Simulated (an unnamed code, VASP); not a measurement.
# TiO2 (Rutile) in two plane-wave programs, part 3 of 3

Aim: how closely do two programs agree when they are given the same cell, functional and k mesh?

VASP 6.6.1 and the unnamed code.

So far. Step 7 (VASP: band structure, r2SCAN): The run ends at a pressure of 0.47 GPa, with forces up to 0.084 eV/Å. Step 10 (VASP: band structure, LDA, DFT+U): The run ends at a pressure of -0.13 GPa, with forces up to 0.13 eV/Å.

## Step 11: unnamed code: band structure, LDA, DFT+U

Level of this step: the unnamed code beside VASP: Kohn-Sham DFT, plane waves, LDA, DFT+U (unnamed code).

The same cell, functional (in two slightly different forms), mesh and smearing now go to the unnamed code, which takes its cutoff from its data sets.

input.yaml reads:

```yaml
crystal:
  lattice:
    - [4.5922, 0.0, 0.0]
    - [0.0, 4.5922, 0.0]
    - [0.0, 0.0, 2.9574]
  atoms:
    - { symbol: Ti, position: [0.5, 0.5, 0.5] }
    - { symbol: Ti, position: [0.0, 0.0, 0.0] }
    - { symbol: O, position: [0.80496, 0.19504, 0.5] }
    - { symbol: O, position: [0.69504, 0.69504, 0.0] }
    - { symbol: O, position: [0.19504, 0.80496, 0.5] }
    - { symbol: O, position: [0.30496, 0.30496, 0.0] }
hamiltonian:
  xc: lda
  pseudopotentials: { kind: paw }
  hubbard: { sites: [{ species: Ti, l: d, u_eff: 4.0 }] }
kpoints:
  mp_grid: { grid: [6, 6, 8] }
  band_path:
    path:
      - [0.0, 0.0, 0.0]
      - [0.0, 0.14286, 0.0]
      - [0.0, 0.28571, 0.0]
      - [0.0, 0.5, 0.0]
      - [0.07143, 0.5, 0.0]
      - [0.28571, 0.5, 0.0]
      - [0.42857, 0.5, 0.0]
      - [0.42857, 0.42857, 0.0]
      - [0.28571, 0.28571, 0.0]
      - [0.07143, 0.07143, 0.0]
      - [0.0, 0.0, 0.0]
      - [0.0, 0.0, 0.14286]
      - [0.0, 0.0, 0.35714]
      - [0.0, 0.0, 0.5]
      - [0.0, 0.14286, 0.5]
      - [0.0, 0.28571, 0.5]
      - [0.0, 0.5, 0.5]
      - [0.07143, 0.5, 0.5]
      - [0.28571, 0.5, 0.5]
      - [0.42857, 0.5, 0.5]
      - [0.5, 0.5, 0.5]
      - [0.28571, 0.28571, 0.5]
      - [0.14286, 0.14286, 0.5]
      - [0.0, 0.5, 0.0]
      - [0.0, 0.5, 0.14286]
      - [0.0, 0.5, 0.35714]
      - [0.0, 0.5, 0.5]
      - [0.5, 0.5, 0.14286]
      - [0.5, 0.5, 0.28571]
      - [0.5, 0.5, 0.5]
    npoints: 1
scf:
  occupations: { method: gaussian, width: 0.03 }
  n_extra_bands: 9
output:
  forces: true
  stress: true
  eigenvalues: true
```

The run is started by

```console
$ dft run input.yaml --threads 4 --pin off --max-ram 9216MiB --backend cpu --events-out ev --progress --plain --runs-dir out
```

Numbers of over 12 decimals in the logs are rounded to 6 here.

What it wrote:

```text
Ti: projections on atomic orbitals take those of the free atom [Ne] 3s2 3p6 3d2 4s2, of charge +0.00 (hamiltonian.pseudopotentials.projection_atoms); the dataset's partial waves leave at most 4.1e-7 of an orbital's norm unspanned inside its sphere
[...]
k-point 0: bands = [... 20 lower, 8.3328, 8.6205, 8.6205, 9.1392, 11.4105, 11.6027, 11.9135, 11.9555, ... 5 higher]
  k-point 1: bands = [... 20 lower, 7.7255, 8.3350, 8.3350, 9.0424, 11.7309, 11.7564, 11.8258, 12.1151, ... 5 higher]
  k-point 2: bands = [... 20 lower, 7.2299, 7.6277, 7.6277, 8.6353, 11.7481, 11.9678, 12.3427, 12.4952, ... 5 higher]
  k-point 49: bands = [... 20 lower, 7.8694, 7.8694, 8.3983, 8.3983, 12.0589, 12.0589, 12.4988, 12.4988, ... 5 higher]
Occupation matrices written to <dir>
[key lines of the parts left out:]
SCF converged after 9 iterations
Free energy (F): -7123.663095 eV
Fermi energy:    10.259479 eV
P = ⅓ Tr σ = -4.3143 GPa (-43.143 kbar)
```

It took 2.2 s on 4 threads of Intel Xeon Platinum 8375C at 2.90GHz (Ice Lake), shared host; peak memory 0.53 GiB; 7.9 s of CPU time.

## Step 12: Differences

What differs besides the data sets and the points named for the pairs above, as far as they apply: U acts on the PAW sphere in VASP and on atomic orbitals in the unnamed code, so only states and trends compare; the two LDA forms differ slightly; the unnamed code makes its cores anew for this functional, VASP keeps those of its LDA data sets. Total energies have different zeros and are not compared.

The two programs side by side:

```
                     quantity  unnamed  VASP  difference
               pressure (GPa)   -4.31  -0.13       -4.19
gap over the path points (eV)   2.247  2.287      -0.040
```

Forces (eV/Å; atoms numbered as in POSCAR):

```
atom        unnamed x, y, z           VASP x, y, z
 Ti1    0.000, 0.000, 0.000    0.000, 0.000, 0.000
 Ti2    0.000, 0.000, 0.000    0.000, 0.000, 0.000
  O3   0.026, -0.026, 0.000   -0.091, 0.091, 0.000
  O4  -0.026, -0.026, 0.000    0.091, 0.091, 0.000
  O5   -0.026, 0.026, 0.000   0.091, -0.091, 0.000
  O6    0.026, 0.026, 0.000  -0.091, -0.091, 0.000
```

Levels at points of the path, from each program's valence-band top (eV; 4 filled, then empty):

```
k (reciprocal lattice)                                 unnamed                                    VASP
     0.000 0.000 0.000   -0.81 -0.52 -0.52 0.00 2.27 2.46 2.77   -0.81 -0.53 -0.53 0.00 2.29 2.49 2.87
     0.000 0.143 0.000  -0.93 -0.88 -0.68 -0.08 2.36 2.62 2.89  -0.93 -0.88 -0.68 -0.08 2.39 2.65 3.01
     0.000 0.286 0.000  -1.71 -1.22 -0.92 -0.33 2.57 2.85 3.08  -1.72 -1.23 -0.91 -0.33 2.62 2.88 3.22
     0.000 0.500 0.000  -1.71 -1.71 -0.79 -0.79 2.85 2.85 3.32  -1.72 -1.72 -0.79 -0.79 2.92 2.92 3.48
     0.071 0.500 0.000  -1.70 -1.70 -0.83 -0.83 2.83 2.83 3.29  -1.71 -1.71 -0.83 -0.83 2.89 2.89 3.45
     0.286 0.500 0.000  -1.55 -1.55 -1.20 -1.20 2.52 2.52 3.02  -1.55 -1.55 -1.19 -1.19 2.57 2.57 3.15
     0.429 0.500 0.000  -1.45 -1.45 -1.21 -1.21 2.28 2.28 2.86  -1.46 -1.46 -1.21 -1.21 2.33 2.33 2.98
     0.429 0.429 0.000  -1.50 -1.43 -1.40 -1.08 2.25 2.38 2.83  -1.51 -1.43 -1.40 -1.08 2.30 2.43 2.96
     0.286 0.286 0.000  -1.85 -1.30 -1.29 -0.58 2.28 2.83 2.85  -1.86 -1.30 -1.30 -0.58 2.33 2.90 2.95
     0.071 0.071 0.000  -0.87 -0.73 -0.58 -0.04 2.30 2.56 2.82  -0.87 -0.73 -0.59 -0.04 2.32 2.59 2.94
```

The forces differ by 79 meV/Å r.m.s., which is 128.8 % of the r.m.s. force of 0.06 eV/Å (both taken over all components). Among the levels compared (up to four filled and three empty ones at each point), filled levels agree within 71 meV and empty ones within 228 meV. The unnamed code's pressure holds a Pulay correction of 1.03 GPa; VASP's holds none.

## Step 13: Results

- r.m.s. force difference (band structure, PBE): 13 meV/Å
- r.m.s. force difference (band structure, r2SCAN): 16 meV/Å
- difference in gap over the path points (band structure, LDA, DFT+U): -0.040 eV

What this shows: The r.m.s. force difference is 16 meV/Å (band structure, r2SCAN), beyond the 12 meV/Å picked in this series as the mark of a large difference. For band structure, PBE: no further run halves the r.m.s. force difference; only the unnamed code's side was varied, and the unnamed code's runs with other potentials lie closer to each other than to VASP, which for this quantity points to VASP's side; this was not tested here. The all-electron run, which needs no data set, lies 13 meV/Å from VASP, against 13 for the unnamed code's PAW result. For band structure, r2SCAN: no further run halves the r.m.s. force difference; only the unnamed code's side was varied, and the unnamed code's runs with other potentials lie closer to each other than to VASP, which for this quantity points to VASP's side; this was not tested here. The all-electron run, which needs no data set, lies 18 meV/Å from VASP, against 16 for the unnamed code's PAW result. 1 further run on this material is not shown. How closely two codes agree says nothing of how well the functional describes the real material.

[Lines on the potential files, build, host, timing and source positions are cut from VASP's logs without a mark.]

[Logs are printed without paths, hosts, clocks, repeated set-up lines and the standing remarks that a program may print on its own settings, such as how far it seeks lower states.]

[Hosts, paths, dates, database ids (printed as entryN), source tags and the programs' standing remarks are cut or masked in the printed files.]
